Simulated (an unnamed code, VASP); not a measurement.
## Cross-check of TlBr between VASP and the unnamed code

Wanted: the spread between two codes on one cell, functional and k mesh. The cell is taken from a series of VASP runs on this material, whose earlier steps may have relaxed, scaled or displaced it; both programs get it as it stands.

Method: plane waves, with VASP 6.6.1 beside it; band structure at LDA, single point at LDA and single point at LDA, spin-orbit coupling, in the unnamed code.

### 1. The structure

The structure is cubic, space group Fm-3m (No. 225). Conventional cell: a = 6.684 Å, b = 6.684 Å, c = 6.684 Å, α = 90.00°, β = 90.00°, γ = 90.00°. Nearest to Tl lie 6 Br at 3.34 Å. Nearest to Br lie 6 Tl at 3.34 Å. Farther neighbours and most contacts between anions are not listed.

### 2. VASP: band structure, LDA

The same path points are solved in both programs, so levels can be compared one by one.

Lines of VASP's logs that name or quote its potential files are left out.

File INCAR:

```
SYSTEM = TlBr
PREC = Accurate
ENCUT = 400
EDIFF = 1E-06
NELM = 100
ISMEAR = 0
SIGMA = 0.02
LREAL = .FALSE.
ALGO = Normal
GGA = CA
NBANDS = 22
LORBIT = 11
LWAVE = .FALSE.
LCHARG = .FALSE.
KPAR = 4
ISIF = 2
```

File POSCAR:

```
TlBr
1.0
    0.0000000000      3.3420420000      3.3420420000
    3.3420420000      0.0000000000      3.3420420000
    3.3420420000      3.3420420000      0.0000000000
Tl Br
1 1
Direct
    0.0000000000      0.0000000000      0.0000000000
    0.5000000000      0.5000000000      0.5000000000
```

File KPOINTS:

```
Automatic mesh
0
Gamma
10 10 10
0 0 0
```

File KPOINTS_OPT:

```
Line mode
24
Line-mode
Reciprocal
  0.00000000   0.00000000   0.00000000 GAMMA
  0.50000000   0.00000000   0.50000000 X

  0.50000000   0.00000000   0.50000000 X
  0.50000000   0.25000000   0.75000000 W

  0.50000000   0.25000000   0.75000000 W
  0.37500000   0.37500000   0.75000000 K

  0.37500000   0.37500000   0.75000000 K
  0.00000000   0.00000000   0.00000000 GAMMA

  0.00000000   0.00000000   0.00000000 GAMMA
  0.50000000   0.50000000   0.50000000 L

  0.50000000   0.50000000   0.50000000 L
  0.62500000   0.25000000   0.62500000 U

  0.62500000   0.25000000   0.62500000 U
  0.50000000   0.25000000   0.75000000 W

  0.50000000   0.25000000   0.75000000 W
  0.50000000   0.50000000   0.50000000 L

  0.50000000   0.50000000   0.50000000 L
  0.37500000   0.37500000   0.75000000 K

  0.62500000   0.25000000   0.62500000 U
  0.50000000   0.00000000   0.50000000 X
```

Potentials, in the order of the species: Tl_d and Br (LDA family, release 64).

Launch:

```
$ mpirun -np 4 vasp_std
```

Numbers of over 12 decimals in the logs are rounded to 6 here.

Output:

```text
[banner, memory and clock lines left out]
running    4 mpi-ranks, on    1 nodes
 distrk:  each k-point on    1 cores,    4 groups
 distr:  one band on    1 cores,    1 groups

 POSCAR found type information on POSCAR TlBr
 POSCAR found :  2 types and       2 ions
 LDA part: xc-table for (Slater(with rela. corr.)+CA(PZ))
 , standard interpolation
 POSCAR, INCAR and KPOINTS ok, starting setup
 FFT: planning ... GRIDC
 FFT: planning ... GRID_SOFT
 FFT: planning ... GRID
 WAVECAR not read
 entering main loop
       N       E                     dE             d eps       ncg     rms          rms(c)
DAV:   1     0.842267102453E+02    0.84227E+02   -0.80311E+03  2188   0.621E+02
DAV:   2    -0.289017147327E+01   -0.87117E+02   -0.83712E+02  2468   0.166E+02
DAV:   3    -0.664262174217E+01   -0.37525E+01   -0.37360E+01  2560   0.285E+01
DAV:   4    -0.666989626920E+01   -0.27275E-01   -0.27272E-01  2330   0.290E+00
DAV:   5    -0.667023540972E+01   -0.33914E-03   -0.33914E-03  2580   0.319E-01    0.275E+00
DAV:   6    -0.647033373617E+01    0.19990E+00   -0.28626E-01  2212   0.208E+00    0.158E+00
DAV:   7    -0.645324424973E+01    0.17089E-01   -0.82950E-02  2416   0.936E-01    0.843E-01
DAV:   8    -0.645238384315E+01    0.86041E-03   -0.13776E-02  2326   0.544E-01    0.244E-01
DAV:   9    -0.645163160863E+01    0.75223E-03   -0.20314E-03  2290   0.183E-01    0.760E-02
DAV:  10    -0.645168491032E+01   -0.53302E-04   -0.17268E-04  2416   0.524E-02    0.931E-03
DAV:  11    -0.645168594267E+01   -0.10323E-05   -0.51985E-06  2460   0.924E-03    0.944E-03
DAV:  12    -0.645168621767E+01   -0.27500E-06   -0.81206E-07  2072   0.416E-03
   1 F= -.64516862E+01 E0= -.64516862E+01  d E =-.213134E-20
 Start KPOINTS_OPT (optional k-point list driver)
k-point batch [1-47\240]
       N       E                     dE             ncg
DAV:   1    -0.165157079897E+04   -0.20598E+05     2124
DAV:   2    -0.571794831260E+04   -0.40664E+04     2544
DAV:   3    -0.588171361046E+04   -0.16377E+03     2624
DAV:   4    -0.588289194226E+04   -0.11783E+01     2302
DAV:   5    -0.588290714488E+04   -0.15203E-01     2604
DAV:   6    -0.588290749040E+04   -0.34552E-03     2446
DAV:   7    -0.588290750038E+04   -0.99802E-05     2566
DAV:   8    -0.588290750065E+04   -0.26862E-06     1680
[...]
k-point batch [236-240\240]
       N       E                     dE             ncg
DAV:   1     0.218256536924E+05   -0.28651E+04      228
DAV:   2     0.214180763853E+05   -0.40758E+03      266
DAV:   3     0.214024135817E+05   -0.15663E+02      282
DAV:   4     0.214022928407E+05   -0.12074E+00      238
DAV:   5     0.214022912919E+05   -0.15488E-02      286
DAV:   6     0.214022912629E+05   -0.28943E-04      260
DAV:   7     0.214022912622E+05   -0.70680E-06      290
```

Parts of OUTCAR (step 2):

```text
ion  position               nearest neighbor table
   1  0.000  0.000  0.000-   2 3.34   2 3.34   2 3.34   2 3.34   2 3.34   2 3.34
   2  0.500  0.500  0.500-   1 3.34   1 3.34   1 3.34   1 3.34   1 3.34   1 3.34

  LATTYP: Found a face centered cubic cell.
 ALAT       =     6.6840840000

 Subroutine GETGRP returns: Found 48 space group operations
 (whereof 48 operations were pure point group operations)

The static configuration has the point symmetry O_h .

 Found     47 irreducible k-points:

   k-points           NKPTS =     47   k-points in BZ     NKDIM =     47   number of bands    NBANDS=     22

   dimension x,y,z NGX =    32 NGY =   32 NGZ =   32
   dimension x,y,z NGXF=    64 NGYF=   64 NGZF=   64

   ENCUT  =  400.0 eV  29.40 Ry    5.42 a.u.   7.71  7.71  7.71*2*pi/ulx,y,z

   NELECT =      20.0000    total number of electrons

 k-points in reciprocal lattice and weights: Automatic mesh
   0.00000000  0.00000000  0.00000000       0.001
   0.10000000  0.00000000  0.00000000       0.008
   0.20000000  0.00000000  0.00000000       0.008
   0.30000000  0.00000000  0.00000000       0.008
   0.40000000  0.00000000  0.00000000       0.008
   0.50000000  0.00000000  0.00000000       0.004
   0.10000000  0.10000000  0.00000000       0.006
   0.20000000  0.10000000  0.00000000       0.024
   0.30000000  0.10000000  0.00000000       0.024
[...]
-0.30000000  0.40000000  0.20000000       0.024
  -0.30000000  0.50000000  0.20000000       0.012

 average (electrostatic) potential at core
       1 -87.1002       2 -69.3822

 E-fermi :   1.2446

 k-point     1 :       0.0000    0.0000    0.0000
  band No.  band energies     occupation
    ...
      6      -8.8523      2.00000
      7      -3.1762      2.00000
      8      -0.4773      2.00000
      9      -0.4773      2.00000
     10      -0.4773      2.00000
     11       7.1463      0.00000
     12       7.1463      0.00000
     13       7.1463      0.00000
     14       9.0862      0.00000
     15       9.0862      0.00000
    ...

 k-point     2 :       0.1000    0.0000    0.0000
  band No.  band energies     occupation
    ...
      6      -8.8520      2.00000
      7      -3.2920      2.00000
      8      -0.4637      2.00000
      9      -0.4637      2.00000
     10      -0.3238      2.00000
     11       6.3750      0.00000
     12       6.8307      0.00000
     13       6.8307      0.00000
     14       8.9171      0.00000
     15       9.2773      0.00000
    ...

 k-point     3 :       0.2000    0.0000    0.0000
  band No.  band energies     occupation
    ...
      6      -8.8446      2.00000
      7      -3.5548      2.00000
      8      -0.4265      2.00000
      9      -0.4265      2.00000
     10       0.0508      2.00000
     11       5.1834      0.00000
     12       6.2117      0.00000
     13       6.2117      0.00000
     14       8.7725      0.00000
     15       9.7464      0.00000
    ...

  Total       -1.1052846     -1.1052846     -1.1052846      0.0000000      0.0000000      0.0000000
  in kB      -23.7202358    -23.7202358    -23.7202358      0.0000000      0.0000000      0.0000000
  external PRESSURE =     -23.7202358 kB  Pullay stress =       0.0000000 kB

  energy-cutoff  :      400.00
  volume of cell :       74.66
      direct lattice vectors                 reciprocal lattice vectors
     0.000000000  3.342042000  3.342042000    -0.149609131  0.149609131  0.149609131
     3.342042000  0.000000000  3.342042000     0.149609131 -0.149609131  0.149609131
     3.342042000  3.342042000  0.000000000     0.149609131  0.149609131 -0.149609131

 POSITION                                       TOTAL-FORCE (eV/Angst)
 -----------------------------------------------------------------------------------
      0.00000      0.00000      0.00000        -0.000000     -0.000000     -0.000000
      3.34204      3.34204      3.34204         0.000000      0.000000      0.000000
 -----------------------------------------------------------------------------------
    total drift:                                0.000000     -0.000000     -0.000000

  FREE ENERGIE OF THE ION-ELECTRON SYSTEM (eV)
  ---------------------------------------------------
  free  energy   TOTEN  =        -6.4516862177 eV

  energy  without entropy=       -6.4516862177  energy(sigma->0) =       -6.45168622

 total charge
# of ion       s       p       d       tot
------------------------------------------
    1        1.304   0.140   9.657  11.101
    2        1.614   3.202   0.006   4.823
--------------------------------------------------
tot          2.918   3.342   9.663  15.924

[... 3 further parts left out ...]
```

The run ends at a pressure of -2.37 GPa.

### 3. The unnamed code: band structure, LDA

The unnamed code runs on its default PAW (the set named soft_2) files.

The same cell, functional (in two slightly different forms), mesh and smearing now go to the unnamed code, which takes its cutoff from its data sets.

File input.yaml:

```yaml
crystal:
  lattice:
    - [0.0, 3.342042, 3.342042]
    - [3.342042, 0.0, 3.342042]
    - [3.342042, 3.342042, 0.0]
  atoms:
    - { symbol: Tl, position: [0.0, 0.0, 0.0] }
    - { symbol: Br, position: [0.5, 0.5, 0.5] }
hamiltonian:
  xc: lda
  pseudopotentials: { kind: paw }
kpoints:
  mp_grid: { grid: [10, 10, 10] }
  band_path:
    path:
      - [0.0, 0.0, 0.0]
      - [0.17391, 0.0, 0.17391]
      - [0.34783, 0.0, 0.34783]
      - [0.5, 0.0, 0.5]
      - [0.5, 0.08696, 0.58696]
      - [0.5, 0.18478, 0.68478]
      - [0.49457, 0.25543, 0.75]
      - [0.45109, 0.29891, 0.75]
      - [0.40761, 0.34239, 0.75]
      - [0.34239, 0.34239, 0.68478]
      - [0.21196, 0.21196, 0.42391]
      - [0.08152, 0.08152, 0.16304]
      - [0.04348, 0.04348, 0.04348]
      - [0.23913, 0.23913, 0.23913]
      - [0.41304, 0.41304, 0.41304]
      - [0.5, 0.5, 0.5]
      - [0.5163, 0.46739, 0.5163]
      - [0.55978, 0.38043, 0.55978]
      - [0.6087, 0.28261, 0.6087]
      - [0.60326, 0.25, 0.64674]
      - [0.55978, 0.25, 0.69022]
      - [0.5163, 0.25, 0.7337]
      - [0.5, 0.30435, 0.69565]
      - [0.5, 0.3913, 0.6087]
      - [0.5, 0.47826, 0.52174]
      - [0.47283, 0.47283, 0.55435]
      - [0.42391, 0.42391, 0.65217]
      - [0.38043, 0.38043, 0.73913]
      - [0.59239, 0.18478, 0.59239]
      - [0.54891, 0.09783, 0.54891]
      - [0.5, 0.0, 0.5]
    npoints: 1
scf:
  occupations: { method: gaussian, width: 0.02 }
  n_extra_bands: 7
output:
  forces: true
  stress: true
  eigenvalues: true
```

Launch:

```
$ dft run input.yaml --threads 2 --pin off --max-ram 4608MiB --backend cpu --events-out ev --progress --plain --runs-dir out
```

Output:

```text
scf.n_extra_bands = 7 over 10 filled bands (N_el = 20.0): the run solves 17 bands
Engine: dft, aarch64-unknown-linux-gnu
Pseudopotentials: kind: paw
Pseudopotential: Tl, paw, valence charge 13, recommended cutoff 420 eV (normal), Tl.paw
Pseudopotential: Br, paw, valence charge 7, recommended cutoff 420 eV (normal), Br.paw
Functional definition: SPW92
  exchange = slater_x
  correlation = pw_c
Crystal: 2 atoms, lattice volume = 74.656 Å³
Basis set: ecut = 420 eV, 1459 PW (Γ)
Bands: 17, of which v1, the nominal top of the filled ones, is band 10 counted from 1 (9 counted from 0)
Symmetry: 48 space group operations
Space group: Fm-3m (ITA 225), of the structure as read, at distance tolerance 4.2e-5 Å
k-points: 47 of 1000
Non-local potential: Tl, projectors of the file, l = 0: 2, l = 1: 2, l = 2: 2, l = 3: 1
Non-local potential: Br, projectors of the file, l = 0: 2, l = 1: 2, l = 2: 2
PAW form: soft (Blöchl's): semilocal exchange-correlation on the pseudo side does not see the compensation charge
PAW frozen core: Tl, regenerated for the run's functional, and the local potential with it (the file was generated under x = pbe(κ = 0.804, μ = 0.219515), c = pbe(β = 0.066725))
PAW frozen core: Br, regenerated for the run's functional, and the local potential with it (the file was generated under x = pbe(κ = 0.804, μ = 0.219515), c = pbe(β = 0.066725))
PAW one-centre angular grid: Tl, 590 points (default); XC on 64 Gauss nodes
PAW one-centre angular grid: Br, 110 points (default); XC on 64 Gauss nodes
Initial density: superposition of atomic densities (neutral atoms: chi_scale 0, normalization atom), corrected by the library's trained network
Initial wavefunctions: pseudopotential atomic-orbital guess
Functional: x = slater, c = lda
SCF iter   1: F=—  HF=-13841.824818 eV  |F-HF|=—  |Δ(HF+E_count)|=         —  Δρ=3.96e-3  dr2=1.05e-2  ethr=1.77e-3  ⟨swp⟩=7.1  Hψ=4407  notcnv=0  defer=1
preconditioner: auto → none  [insulator: Δε(μ)=1.905 eV  Ē_g=14.753 eV  σ=0.020 eV  W_gap=1.00  n_scr=14 (ndim 8)  ℏωp=19.2 eV  f_vac=0.061  D(μ)=0.00/eV (n_scr^D=0)  ε∞_Penn≈2.7]
SCF iter   2: F=—  HF=-13841.819508 eV  |F-HF|=—  |Δ(HF+E_count)|=   5.31e-3  Δρ=1.51e-3  dr2=1.48e-3  ethr=5.24e-5  ⟨swp⟩=2.0  Hψ=1810  notcnv=0  defer=114
SCF iter   3: F=—  HF=-13841.819135 eV  |F-HF|=—  |Δ(HF+E_count)|=   3.73e-4  Δρ=4.44e-4  dr2=1.56e-4  ethr=7.39e-6  ⟨swp⟩=2.1  Hψ=965  notcnv=0  defer=115
SCF iter   4: F=—  HF=-13841.819092 eV  |F-HF|=—  |Δ(HF+E_count)|=   4.29e-5  Δρ=1.29e-4  dr2=2.85e-5  ethr=7.78e-7  ⟨swp⟩=2.0  Hψ=1154  notcnv=0  defer=115
SCF iter   5: F=—  HF=-13841.819086 eV  |F-HF|=—  |Δ(HF+E_count)|=   5.56e-6  Δρ=4.97e-5  dr2=4.17e-6  ethr=1.43e-7  ⟨swp⟩=1.6  Hψ=781  notcnv=0  defer=115
SCF iter   6: F=—  HF=-13841.819085 eV  |F-HF|=—  |Δ(HF+E_count)|=   1.08e-6  Δρ=8.39e-6  dr2=1.08e-7  ethr=2.09e-8  ⟨swp⟩=2.1  Hψ=863  notcnv=0  defer=115
SCF iter   7: F=-13841.819085 eV  HF=-13841.819085 eV  |F-HF|=4.73e-10  |Δ(HF+E_count)|=   3.00e-8  Δρ=8.04e-7  dr2=7.64e-10  ethr=5.00e-10  ⟨swp⟩=9.1  Hψ=3574  notcnv=0
SCF 1 converged in 7 iterations: F = -13841.819085 eV  dr2 = 7.64e-10
  greatest PAW one-centre occupation: 0.967 electrons in one spin orbital (limit 2), on the Tl atom at site 0 (counted from 0), in its partial waves of l = 2
NSCF: frozen V_eff on 31 k-points
SCF converged after 7 iterations
Free energy (F): -13841.819085 eV
Harris-Foulkes:  -13841.819085 eV  (|F-HF|=4.73e-10)
Internal energy: -13841.819085 eV  (E = F + TS)
E sigma→0 (E₀):  -13841.819085 eV
Fermi energy:    4.275159 eV
--- Per-component energies (eV) ---
  E_band       = -79.431448
  E_kinetic    = 463.859779
  E_local      = -1379.639851  (includes V_loc(G=0)·N_el)
  E_nonlocal   = 393.700105
  E_hartree    = 486.523271
  E_xc         = -489.347015
  E_vxc        = -246.676382  (∫ρ·V_xc dr)
  E_paw        = -12026.725306  (= ΣΔE_a)
  E_vpaw       = -283.721780  (= ΣTr[D̂ρ^β])
  E_aug_tail   = 0.000034  (compensation charges beyond the density's cutoff)
  E_ewald      = -1290.255053
  E_core_change = 0.064950  (= ΣΔE_core)
  E_smearing   = -0.000000  (= −TS)
  E_closure    = -0.000000  (closes the sum)
  Σ components = -13841.819085   (vs F -13841.819085, Δ=0.00e0)
--- Forces (eV/Å), atoms counted from 1 ---
  atom   1  Tl    -0.00000000     0.00000000    -0.00000000
  atom   2  Br     0.00000000    -0.00000000     0.00000000
  max |Σ_I F_I| component: 1.82e-29 eV/Å
--- Stress (GPa, compression-positive) ---
       -2.347825       0.000000      -0.000000
        0.000000      -2.347825       0.000000
        0.000000       0.000000      -2.347825
  P = ⅓ Tr σ = -2.3478 GPa (-23.478 kbar)
--- Band table (eV; the first three rows and the last of 47) ---
  k-point 0: bands = [... 6 lower, -1.0196, 1.7269, 1.7269, 1.7269, 9.3407, 9.3407, 9.3407, 11.3017, ... 3 higher]
  k-point 1: bands = [... 6 lower, -1.1321, 1.7405, 1.7405, 1.8768, 8.5682, 9.0274, 9.0274, 11.1266, ... 3 higher]
  k-point 2: bands = [... 6 lower, -1.3885, 1.7778, 1.7778, 2.2442, 7.3767, 8.4111, 8.4111, 10.9792, ... 3 higher]
  k-point 46: bands = [... 6 lower, -1.1326, 0.6016, 0.8668, 2.3502, 7.2157, 8.2019, 8.2071, 11.3156, ... 3 higher]
```

The job ended after 4.3 s (2 threads of Arm Neoverse N1, shared host; peak memory 0.34 GiB; 8 s of CPU time).

In the SCF lines HF is the Harris–Foulkes energy and dr2 the Hartree energy of the density residual, in eV; the loop may stop once dr2 is under the threshold and the program's other checks hold. Hψ counts applications of the Hamiltonian.

### 4. Side by side

Known differences besides the potentials themselves: the two LDA forms differ slightly; the cutoff is 420 eV in the unnamed code and 400 eV in VASP; VASP's log shows a relativistic correction to its local exchange, the unnamed code's none. Total energies have different zeros and are not compared.

Both answers:

```tsv
quantity	unnamed code	VASP	difference
pressure (GPa)	-2.35	-2.37	+0.02
gap over the path points (eV)	1.952	1.930	+0.023
```

Levels at points of the path, from each program's valence-band top (eV; 4 filled, then empty):

```tsv
k (reciprocal lattice)	unnamed code	VASP
0.000 0.000 0.000	-4.32 -1.57 -1.57 -1.57 6.04 6.04 6.04	-4.30 -1.60 -1.60 -1.60 6.02 6.02 6.02
0.174 0.000 0.174	-4.59 -1.72 -1.72 -0.94 3.85 5.66 5.66	-4.58 -1.74 -1.74 -0.96 3.83 5.64 5.64
0.348 0.000 0.348	-4.50 -2.00 -2.00 -1.81 4.07 5.66 5.66	-4.49 -2.03 -2.03 -1.83 4.05 5.64 5.64
0.500 0.000 0.500	-4.00 -2.98 -2.12 -2.12 5.05 5.66 5.79	-3.97 -3.01 -2.15 -2.15 5.03 5.62 5.78
0.500 0.087 0.587	-4.16 -2.92 -2.19 -1.77 5.01 5.18 5.19	-4.14 -2.95 -2.21 -1.79 4.99 5.16 5.17
0.500 0.185 0.685	-4.41 -2.73 -2.39 -1.03 4.04 4.92 4.92	-4.40 -2.76 -2.42 -1.05 4.02 4.90 4.90
0.495 0.255 0.750	-4.46 -2.58 -2.55 -0.81 3.73 4.88 4.88	-4.45 -2.61 -2.58 -0.83 3.71 4.86 4.86
0.451 0.299 0.750	-4.49 -2.68 -2.33 -0.94 3.81 4.89 4.90	-4.48 -2.71 -2.36 -0.95 3.79 4.87 4.88
0.408 0.342 0.750	-4.51 -2.73 -2.01 -1.21 3.94 4.91 4.96	-4.50 -2.76 -2.04 -1.22 3.92 4.89 4.94
0.342 0.342 0.685	-4.68 -2.62 -1.74 -1.04 3.50 4.71 4.86	-4.68 -2.65 -1.77 -1.05 3.48 4.69 4.84
```

Among the levels compared at these points, filled levels agree within 30 meV and empty ones within 36 meV. The unnamed code's pressure holds a Pulay correction of 0.02 GPa; VASP's holds none.

### 5. The unnamed code: single point, LDA

A single point gives forces, pressure and levels at one fixed geometry, so differences don't come from the geometry; what else differs is listed under the comparison.

The cell is taken from a series of VASP runs on this material, whose earlier steps may have relaxed, scaled or displaced it; both programs get it as it stands.

input.yaml, the sections that differ from step 3:

```yaml
kpoints:
  mp_grid: { grid: [8, 8, 8] }
scf:
  occupations: { method: gaussian, width: 0.02 }
  n_extra_bands: 4
# crystal, hamiltonian, output: as in step 3
```

Output:

```text
[...]
Crystal: 2 atoms, lattice volume = 74.656 Å³
Basis set: ecut = 420 eV, 1459 PW (Γ)
Bands: 14, of which v1, the nominal top of the filled ones, is band 10 counted from 1 (9 counted from 0)
Symmetry: 48 space group operations
[...]
k-points: 29 of 512
[...]
P = ⅓ Tr σ = -2.3478 GPa (-23.478 kbar)
--- Band table (eV; the first three rows and the last of 29) ---
  k-point 0: bands = [... 6 lower, -1.0196, 1.7270, 1.7270, 1.7270, 9.3407, 9.3407, 9.3407, 11.3017]
  k-point 1: bands = [... 6 lower, -1.1883, 1.7481, 1.7481, 1.9540, 8.2698, 8.8835, 8.8835, 11.0661]
  k-point 2: bands = [... 6 lower, -1.5276, 1.8022, 1.8022, 2.4656, 6.8262, 8.1065, 8.1065, 11.0217]
  k-point 28: bands = [... 6 lower, -1.1659, 0.7324, 0.7324, 2.4856, 7.0251, 8.1835, 8.1835, 12.0847]
[key lines of the parts left out:]
SCF converged after 6 iterations
Free energy (F): -13841.819086 eV
Fermi energy:    4.275200 eV
```

Wall time 1.8 s (2 threads); peak memory 0.31 GiB; 3.2 s of CPU time.

The run ends at a pressure of -2.35 GPa.

(Continued in part 2 of 2.)

[Lines on the potential files, build, host, timing and source positions are cut from VASP's logs without a mark.]

[Logs are printed without paths, hosts, clocks, repeated set-up lines and the standing remarks that a program may print on its own settings, such as how far it seeks lower states.]

[Hosts, paths, dates, database ids (printed as entryN), source tags and the programs' standing remarks are cut or masked in the printed files.]
